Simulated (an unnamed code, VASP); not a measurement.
# BAsO4: VASP beside the unnamed code

Aim: how closely do two programs agree when they are given the same cell, functional and k mesh?

Calculated with the unnamed code; plane waves, with VASP 6.6.1 beside it; single point at LDA.

The database entry behind the starting cell is an old determination (1934), so it need not match the best structure at ambient conditions.

## 1. The structure

It takes space group I-4 (No. 82, tetragonal). Conventional cell: a = 4.458 Å, b = 4.458 Å, c = 6.796 Å, α = 90.00°, β = 90.00°, γ = 90.00°. Nearest to As lie 4 O at 1.66 Å. Nearest to O lie 1 B at 1.49 Å and 1 As at 1.66 Å. Nearest to B lie 4 O at 1.49 Å. Farther neighbours and most contacts between anions are not listed.

## 2. VASP: single point, LDA

With cell and atoms fixed, the geometry can't cause a difference; cores, projectors, grids and the points listed under the comparison can.

Lines of VASP's logs that name or quote its potential files are left out.

INCAR reads:

```
SYSTEM = BAsO4
PREC = Accurate
ENCUT = 520
EDIFF = 1E-07
NELM = 100
ISMEAR = 0
SIGMA = 0.01
LREAL = .FALSE.
ALGO = Normal
GGA = CA
NBANDS = 22
LORBIT = 11
LWAVE = .FALSE.
LCHARG = .FALSE.
KPAR = 2
```

POSCAR reads:

```
BAsO4
1.0
   -2.2290000000      2.2290000000      3.3980000000
    2.2290000000     -2.2290000000      3.3980000000
    2.2290000000      2.2290000000     -3.3980000000
As O B
1 4 1
Direct
    0.0000000000      0.0000000000      0.0000000000
    0.0200000000      0.6000000000      0.9000000000
    0.8800000000      0.9800000000      0.5800000000
    0.7000000000      0.1200000000      0.1000000000
    0.4000000000      0.3000000000      0.4200000000
    0.7500000000      0.2500000000      0.5000000000
```

KPOINTS reads:

```
Automatic mesh
0
Gamma
6 6 6
0 0 0
```

PAW data sets: As, O and B (PBE family, release 64).

Run with:

```bash
$ mpirun -np 2 vasp_std
```

Numbers of over 12 decimals in the logs are rounded to 6 here.

Log:

```text
[banner, memory and clock lines left out]
running    2 mpi-ranks, on    1 nodes
 distrk:  each k-point on    1 cores,    2 groups
 distr:  one band on    1 cores,    1 groups

 POSCAR found type information on POSCAR AsO B
 POSCAR found :  3 types and       6 ions
|                                                                             |
|               ----> ADVICE to this user running VASP <----                  |
|                                                                             |
|     You enforced a specific xc type in the INCAR file but a different       |
|     [... a line on the potential file left out ...]
|     I HOPE YOU KNOW WHAT YOU ARE DOING!                                     |
|                                                                             |

 LDA part: xc-table for (Slater(with rela. corr.)+CA(PZ))
 , standard interpolation
 POSCAR, INCAR and KPOINTS ok, starting setup
 FFT: planning ... GRIDC
 FFT: planning ... GRID_SOFT
 FFT: planning ... GRID
 WAVECAR not read
 entering main loop
       N       E                     dE             d eps       ncg     rms          rms(c)
DAV:   1     0.177522544063E+03    0.17752E+03   -0.17684E+04  1584   0.138E+03
DAV:   2    -0.403149108239E+02   -0.21784E+03   -0.20854E+03  2144   0.306E+02
DAV:   3    -0.506332783533E+02   -0.10318E+02   -0.10264E+02  2004   0.698E+01
DAV:   4    -0.507319663565E+02   -0.98688E-01   -0.98646E-01  1926   0.759E+00
DAV:   5    -0.507333402920E+02   -0.13739E-02   -0.13738E-02  1992   0.880E-01    0.156E+01
DAV:   6    -0.458401315633E+02    0.48932E+01   -0.15327E+01  1968   0.273E+01    0.595E+00
DAV:   7    -0.457275720363E+02    0.11256E+00   -0.72913E-01  2016   0.575E+00    0.308E+00
DAV:   8    -0.456541494076E+02    0.73423E-01   -0.87216E-02  1968   0.244E+00    0.400E-01
DAV:   9    -0.456511279980E+02    0.30214E-02   -0.14656E-02  1986   0.827E-01    0.171E-01
DAV:  10    -0.456509821724E+02    0.14583E-03   -0.84313E-04  1968   0.238E-01    0.853E-02
DAV:  11    -0.456509864947E+02   -0.43223E-05   -0.11716E-04  1902   0.782E-02    0.319E-02
DAV:  12    -0.456509896373E+02   -0.31425E-05   -0.13065E-05  1992   0.257E-02    0.397E-03
DAV:  13    -0.456509897480E+02   -0.11074E-06   -0.31602E-07  1762   0.467E-03    0.133E-03
DAV:  14    -0.456509897701E+02   -0.22088E-07   -0.78584E-08  1284   0.245E-03
   1 F= -.45650990E+02 E0= -.45650990E+02  d E =-.183391E-58
```

From OUTCAR (step 2):

```text
ion  position               nearest neighbor table
   1  0.000  0.000  0.000-   4 1.66   2 1.66   5 1.66   3 1.66
   2  0.020  0.600  0.900-   6 1.49   1 1.66
   3  0.880  0.980  0.580-   6 1.49   1 1.66
   4  0.700  0.120  0.100-   6 1.49   1 1.66
   5  0.400  0.300  0.420-   6 1.49   1 1.66
   6  0.750  0.250  0.500-   4 1.49   2 1.49   5 1.49   3 1.49

  LATTYP: Found a body centered tetragonal cell.
 ALAT       =     4.4580000000
 C/A-ratio  =     1.5244504262

 Subroutine GETGRP returns: Found  4 space group operations
 (whereof  4 operations were pure point group operations)

The static configuration has the point symmetry S_4 .

 Found     36 irreducible k-points:

   k-points           NKPTS =     36   k-points in BZ     NKDIM =     36   number of bands    NBANDS=     22

   dimension x,y,z NGX =    36 NGY =   36 NGZ =   36
   dimension x,y,z NGXF=    72 NGYF=   72 NGZF=   72

   ENCUT  =  520.0 eV  38.22 Ry    6.18 a.u.   8.62  8.62  8.62*2*pi/ulx,y,z

   NELECT =      32.0000    total number of electrons

 k-points in reciprocal lattice and weights: Automatic mesh
   0.00000000  0.00000000  0.00000000       0.005
   0.16666667  0.00000000  0.00000000       0.037
   0.33333333 -0.00000000  0.00000000       0.037
   0.50000000 -0.00000000  0.00000000       0.019
   0.16666667  0.16666667  0.00000000       0.037
   0.33333333  0.16666667  0.00000000       0.037
  -0.16666667 -0.33333333 -0.00000000       0.037
   0.50000000  0.16666667  0.00000000       0.037
  -0.16666667  0.50000000  0.00000000       0.037
[...]
-0.33333333 -0.33333333  0.33333333       0.009
   0.50000000  0.50000000  0.50000000       0.005

 average (electrostatic) potential at core
       1 -53.8431       2 -73.2049       3 -73.2049       4 -73.2049       5 -73.2049
       6 -31.3087

 E-fermi :   0.2429

 k-point     1 :       0.0000    0.0000    0.0000
  band No.  band energies     occupation
    ...
     12      -0.8204      2.00000
     13      -0.8204      2.00000
     14      -0.4196      2.00000
     15      -0.3142      2.00000
     16      -0.3142      2.00000
     17       5.1553      0.00000
     18       8.0417      0.00000
     19       9.9350      0.00000
     20       9.9350      0.00000
     21      10.5193      0.00000
    ...

 k-point     2 :       0.1667    0.0000    0.0000
  band No.  band energies     occupation
    ...
     12      -1.1701      2.00000
     13      -0.8053      2.00000
     14      -0.5939      2.00000
     15      -0.3802      2.00000
     16      -0.2185      2.00000
     17       5.5758      0.00000
     18       8.2883      0.00000
     19       9.5108      0.00000
     20       9.7735      0.00000
     21      10.7553      0.00000
    ...

 k-point     3 :       0.3333   -0.0000    0.0000
  band No.  band energies     occupation
    ...
     12      -1.4058      2.00000
     13      -0.9450      2.00000
     14      -0.6553      2.00000
     15      -0.3879      2.00000
     16       0.0190      2.00000
     17       6.2101      0.00000
     18       8.6522      0.00000
     19       9.1903      0.00000
     20       9.6454      0.00000
     21      11.0446      0.00000
    ...

  Total        1.5390310      1.5390310      2.1227095      0.0000000      0.0000000     -0.0000000
  in kB       36.5135818     36.5135818     50.3613827      0.0000000      0.0000000     -0.0000000
  external PRESSURE =      41.1295154 kB  Pullay stress =       0.0000000 kB

  energy-cutoff  :      520.00
  volume of cell :       67.53
      direct lattice vectors                 reciprocal lattice vectors
    -2.229000000  2.229000000  3.398000000     0.000000000  0.224315837  0.147145380
     2.229000000 -2.229000000  3.398000000     0.224315837  0.000000000  0.147145380
     2.229000000  2.229000000 -3.398000000     0.224315837  0.224315837  0.000000000

 POSITION                                       TOTAL-FORCE (eV/Angst)
 -----------------------------------------------------------------------------------
      0.00000      0.00000      0.00000         0.000000     -0.000000     -0.000000
      3.29892      0.71328     -0.95144        -1.946312      0.239799     -0.721146
      1.51572      1.06992      4.34944        -0.239799     -1.946312      0.721146
     -1.06992      1.51572      2.44656         1.946312     -0.239799     -0.721146
      0.71328      1.15908      0.95144         0.239799      1.946312      0.721146
      0.00000      2.22900      1.69900         0.000000     -0.000000     -0.000000
 -----------------------------------------------------------------------------------
    total drift:                               -0.000002     -0.000000     -0.000001

  FREE ENERGIE OF THE ION-ELECTRON SYSTEM (eV)
  ---------------------------------------------------
  free  energy   TOTEN  =       -45.6509897701 eV

  energy  without entropy=      -45.6509897701  energy(sigma->0) =      -45.65098977

 total charge
# of ion       s       p       d       tot
------------------------------------------
    1        1.085   1.547   0.491   3.123
    2        1.554   3.578   0.000   5.132
    3        1.554   3.578   0.000   5.132
    4        1.554   3.578   0.000   5.132
    5        1.554   3.578   0.000   5.132
    6        0.630   1.276   0.000   1.906
--------------------------------------------------
tot          7.930  17.138   0.491  25.559

[... 3 further parts left out ...]
```

The PAW data sets were made with PBE, though LDA sets exist; this is a small mismatch.

## 3. The unnamed code: single point, LDA

The unnamed code runs on its default PAW (the set named soft_2) files.

The same cell, functional (in two slightly different forms), mesh and smearing now go to the unnamed code, which takes its cutoff from its data sets.

input.yaml reads:

```yaml
crystal:
  lattice:
    - [-2.229, 2.229, 3.398]
    - [2.229, -2.229, 3.398]
    - [2.229, 2.229, -3.398]
  atoms:
    - { symbol: As, position: [0.0, 0.0, 0.0] }
    - { symbol: O, position: [0.02, 0.6, 0.9] }
    - { symbol: O, position: [0.88, 0.98, 0.58] }
    - { symbol: O, position: [0.7, 0.12, 0.1] }
    - { symbol: O, position: [0.4, 0.3, 0.42] }
    - { symbol: B, position: [0.75, 0.25, 0.5] }
hamiltonian:
  xc: lda
  pseudopotentials: { kind: paw }
kpoints:
  mp_grid: { grid: [6, 6, 6] }
scf:
  occupations: { method: gaussian, width: 0.01 }
  n_extra_bands: 5
output:
  forces: true
  stress: true
  eigenvalues: true
```

Run with:

```bash
$ dft run input.yaml --threads 4 --pin off --max-ram 9216MiB --backend cpu --events-out ev --progress --plain --runs-dir out
```

Log:

```text
scf.n_extra_bands = 5 over 21 filled bands (N_el = 42.0): the run solves 26 bands
Engine: dft, aarch64-unknown-linux-gnu
Pseudopotentials: kind: paw
Pseudopotential: As, paw, valence charge 15, recommended cutoff 420 eV (normal), As.paw
Pseudopotential: O, paw, valence charge 6, recommended cutoff 420 eV (normal), O.paw
Pseudopotential: B, paw, valence charge 3, recommended cutoff 420 eV (normal), B.paw
Functional definition: SPW92
  exchange = slater_x
  correlation = pw_c
Crystal: 6 atoms, lattice volume = 67.531 Å³
Basis set: ecut = 420 eV, 1323 PW (Γ)
Bands: 26, of which v1, the nominal top of the filled ones, is band 21 counted from 1 (20 counted from 0)
Symmetry: 4 space group operations
Space group: I-4 (ITA 82), of the structure as read, at distance tolerance 4.1e-5 Å
k-points: 36 of 216 (time reversal used)
Non-local potential: As, projectors of the file, l = 0: 2, l = 1: 2, l = 2: 3, l = 3: 1
Non-local potential: O, projectors of the file, l = 0: 2, l = 1: 2, l = 2: 1
Non-local potential: B, projectors of the file, l = 0: 2, l = 1: 2, l = 2: 1
PAW form: soft (Blöchl's): semilocal exchange-correlation on the pseudo side does not see the compensation charge
PAW frozen core: As, regenerated for the run's functional, and the local potential with it (the file was generated under x = pbe(κ = 0.804, μ = 0.219515), c = pbe(β = 0.066725))
PAW frozen core: O, regenerated for the run's functional, and the local potential with it (the file was generated under x = pbe(κ = 0.804, μ = 0.219515), c = pbe(β = 0.066725))
PAW frozen core: B, regenerated for the run's functional, and the local potential with it (the file was generated under x = pbe(κ = 0.804, μ = 0.219515), c = pbe(β = 0.066725))
PAW one-centre angular grid: As, 590 points (default); XC on 64 Gauss nodes
PAW one-centre angular grid: O, 110 points (default); XC on 64 Gauss nodes
PAW one-centre angular grid: B, 110 points (default); XC on 64 Gauss nodes
Initial density: superposition of atomic densities (neutral atoms: chi_scale 0, normalization atom), corrected by the library's trained network
Initial wavefunctions: pseudopotential atomic-orbital guess
Functional: x = slater, c = lda
SCF iter   1: F=—  HF=-7144.581387 eV  |F-HF|=—  |Δ(HF+E_count)|=         —  Δρ=1.41e-2  dr2=1.15e-1  ethr=1.77e-3  ⟨swp⟩=6.2  Hψ=4487  notcnv=0
preconditioner: auto → none  [insulator: Δε(μ)=4.923 eV  Ē_g=15.798 eV  σ=0.010 eV  W_gap=1.00  n_scr=14 (ndim 8)  ℏωp=25.6 eV  f_vac=0.160  D(μ)=0.00/eV (n_scr^D=0)  ε∞_Penn≈3.6]
SCF iter   2: F=—  HF=-7144.552369 eV  |F-HF|=—  |Δ(HF+E_count)|=   2.90e-2  Δρ=6.51e-3  dr2=1.52e-2  ethr=2.73e-4  ⟨swp⟩=2.5  Hψ=1878  notcnv=0  defer=36
SCF iter   3: F=—  HF=-7144.547043 eV  |F-HF|=—  |Δ(HF+E_count)|=   5.33e-3  Δρ=1.59e-3  dr2=7.23e-4  ethr=3.61e-5  ⟨swp⟩=2.1  Hψ=1542  notcnv=0  defer=36
SCF iter   4: F=—  HF=-7144.546813 eV  |F-HF|=—  |Δ(HF+E_count)|=   2.30e-4  Δρ=3.04e-4  dr2=4.01e-5  ethr=1.72e-6  ⟨swp⟩=3.0  Hψ=1573  notcnv=0  defer=36
SCF iter   5: F=—  HF=-7144.546798 eV  |F-HF|=—  |Δ(HF+E_count)|=   1.56e-5  Δρ=4.70e-5  dr2=9.12e-7  ethr=9.54e-8  ⟨swp⟩=2.0  Hψ=1650  notcnv=0  defer=36
SCF iter   6: F=-7144.546797 eV  HF=-7144.546797 eV  |F-HF|=4.22e-9  |Δ(HF+E_count)|=   1.86e-7  Δρ=1.65e-5  dr2=5.42e-8  ethr=2.38e-10  ⟨swp⟩=10.0  Hψ=4375  notcnv=0
SCF 1 converged in 6 iterations: F = -7144.546797 eV  dr2 = 5.42e-8
  greatest PAW one-centre occupation: 1.000 electrons in one spin orbital (limit 2), on the As atom at site 0 (counted from 0), in its partial waves of l = 2
SCF converged after 6 iterations
Free energy (F): -7144.546797 eV
Harris-Foulkes:  -7144.546797 eV  (|F-HF|=4.22e-9)
Internal energy: -7144.546797 eV  (E = F + TS)
E sigma→0 (E₀):  -7144.546797 eV
Fermi energy:    6.008660 eV
--- Per-component energies (eV) ---
  E_band       = -432.362128
  E_kinetic    = 853.653100
  E_local      = -4107.342316  (includes V_loc(G=0)·N_el)
  E_nonlocal   = -445.533954
  E_hartree    = 1845.969623
  E_xc         = -397.404933
  E_vxc        = -486.427555  (∫ρ·V_xc dr)
  E_paw        = -2424.897751  (= ΣΔE_a)
  E_vpaw       = 61.333633  (= ΣTr[D̂ρ^β])
  E_aug_tail   = 0.010215  (compensation charges beyond the density's cutoff)
  E_ewald      = -2471.509531
  E_core_change = 2.508750  (= ΣΔE_core)
  E_smearing   = -0.000000  (= −TS)
  E_closure    = -0.000000  (closes the sum)
  Σ components = -7144.546797   (vs F -7144.546797, Δ=0.00e0)
--- Forces (eV/Å), atoms counted from 1 ---
  atom   1  As     0.00000000    -0.00000000     0.00000000
  atom   2  O     -1.58381304    -0.02875990    -0.42645262
  atom   3  O      0.02875990    -1.58381304     0.42645262
  atom   4  O      1.58381304     0.02875990    -0.42645262
  atom   5  O     -0.02875990     1.58381304     0.42645262
  atom   6  B     -0.00000000     0.00000000     0.00000000
  max |Σ_I F_I| component: 9.02e-17 eV/Å
--- Stress (GPa, compression-positive) ---
        0.096040       0.000008       0.000000
       -0.000008       0.096040      -0.000000
        0.000000      -0.000000       1.548193
  P = ⅓ Tr σ = 0.5801 GPa (5.801 kbar)
--- Band table (eV; the first three rows and the last of 36) ---
  k-point 0: bands = [... 17 lower, 2.5481, 2.9510, 3.0415, 3.0415, 8.5308, 11.4438, 13.3184, 13.3184, ... 1 higher]
  k-point 1: bands = [... 17 lower, 2.5046, 2.7161, 2.9926, 3.1283, 9.0652, 11.7369, 12.7391, 13.3439, ... 1 higher]
  k-point 2: bands = [... 17 lower, 2.5246, 2.8153, 3.0843, 3.2919, 9.7694, 12.1373, 12.3851, 13.4720, ... 1 higher]
  k-point 35: bands = [... 17 lower, 1.4373, 1.6859, 3.4190, 3.4190, 10.6309, 11.6675, 11.6675, 12.5724, ... 1 higher]
```

It took 1.5 s on 4 threads of Arm Neoverse V2, shared host; peak memory 0.4 GiB.

The run ends at a pressure of 0.58 GPa, with forces up to 1.6 eV/Å.

## 4. Side by side

Known differences besides the potentials themselves: the two LDA forms differ slightly; the data sets hold 42 valence electrons in the unnamed code (default PAW (the set named soft_2) files) and 32 in VASP; the cutoff is 420 eV in the unnamed code and 520 eV in VASP; the unnamed code makes its cores anew for this functional, VASP keeps those of its PBE data sets; VASP's log shows a relativistic correction to its local exchange, the unnamed code's none. Total energies have different zeros and are not compared.

Compared:

```tsv
quantity	unnamed code	VASP	difference
pressure (GPa)	0.58	4.11	-3.53
pressure without the unnamed code's Pulay correction (GPa)	-0.45	4.11	-4.56
gap on the k mesh (eV)	5.044	5.025	+0.020
```

Forces (eV/Å; atoms numbered as in POSCAR):

```tsv
atom	unnamed code x, y, z	VASP x, y, z
As1	0.000, 0.000, 0.000	0.000, 0.000, 0.000
O2	-1.584, -0.029, -0.426	-1.946, 0.240, -0.721
O3	0.029, -1.584, 0.426	-0.240, -1.946, 0.721
O4	1.584, 0.029, -0.426	1.946, -0.240, -0.721
O5	-0.029, 1.584, 0.426	0.240, 1.946, 0.721
B6	0.000, 0.000, 0.000	0.000, 0.000, 0.000
```

The forces differ by 254 meV/Å r.m.s., which is 25.8 % of the r.m.s. force of 0.98 eV/Å (both taken over all components). A gap on the mesh is an upper bound, since the band edges may lie between its points. The unnamed code's pressure holds a Pulay correction of 1.03 GPa; VASP's holds none.

## 5. Other set-ups

Further runs change the set-up of one program: the unnamed code's method, potentials or start, or VASP's data sets, cutoff or form of LDA. The table gives the unnamed code less VASP for each quantity, since a change that brings one quantity closer may part another.

```tsv
run	r.m.s. force difference (meV/Å)	pressure (GPa)	gap on the k mesh (eV)	pressure without the unnamed code's Pulay correction (GPa)
as above	254	-3.5	0.020	-4.6
cores kept as stored	238	-3.2	0.026	-4.1
The unnamed code's larger PAW set (cutoff 900 eV)	237	-3.2	0.013	-3.4
norm-conserving potentials (cutoff 1143 eV)	271	-3.8	0.0070	-3.9
```

Wall times of the further runs, in the table's order: the unnamed code 1.5 s, the unnamed code 4.4 s and the unnamed code 4.7 s, on 4 threads of Arm Neoverse V2, shared host.

## 6. Summary of results

```
r.m.s. force difference (single point, LDA) : 26 % of the r.m.s. force
difference in pressure (single point, LDA)  : -3.5 GPa
```

The r.m.s. force difference is 26 % of the r.m.s. force (single point, LDA), beyond the 3 % picked in this series as the mark of a large difference. By the marks of this series, far apart in the single point, LDA pair: the r.m.s. force difference, 26 % of the r.m.s. force and the difference in pressure, -3.5 GPa. Single point, LDA, cores kept as stored: the difference in gap on the k mesh goes from 0.020 to 0.026 eV. Single point, LDA, the unnamed code's larger PAW set (cutoff 900 eV): the difference in gap on the k mesh goes from 0.020 to 0.013 eV; the difference in pressure without the unnamed code's Pulay correction goes from -4.6 to -3.4 GPa. Single point, LDA, norm-conserving potentials (cutoff 1143 eV): the difference in gap on the k mesh goes from 0.020 to 0.0070 eV. 1 further run of this series is not shown here. Such differences can come from data sets, numerical settings and the points named under the comparisons, not from the functional's error against experiment.

[Lines on the potential files, build, host, timing and source positions are cut from VASP's logs without a mark.]

[Logs are printed without paths, hosts, clocks, repeated set-up lines and the standing remarks that a program may print on its own settings, such as how far it seeks lower states.]

[Hosts, paths, dates, database ids (printed as entryN), source tags and the programs' standing remarks are cut or masked in the printed files.]

[VASP's PBE data sets in a run with another functional are called a small mismatch above; for pressures it isn't always small: they can move by 1 GPa and more.]
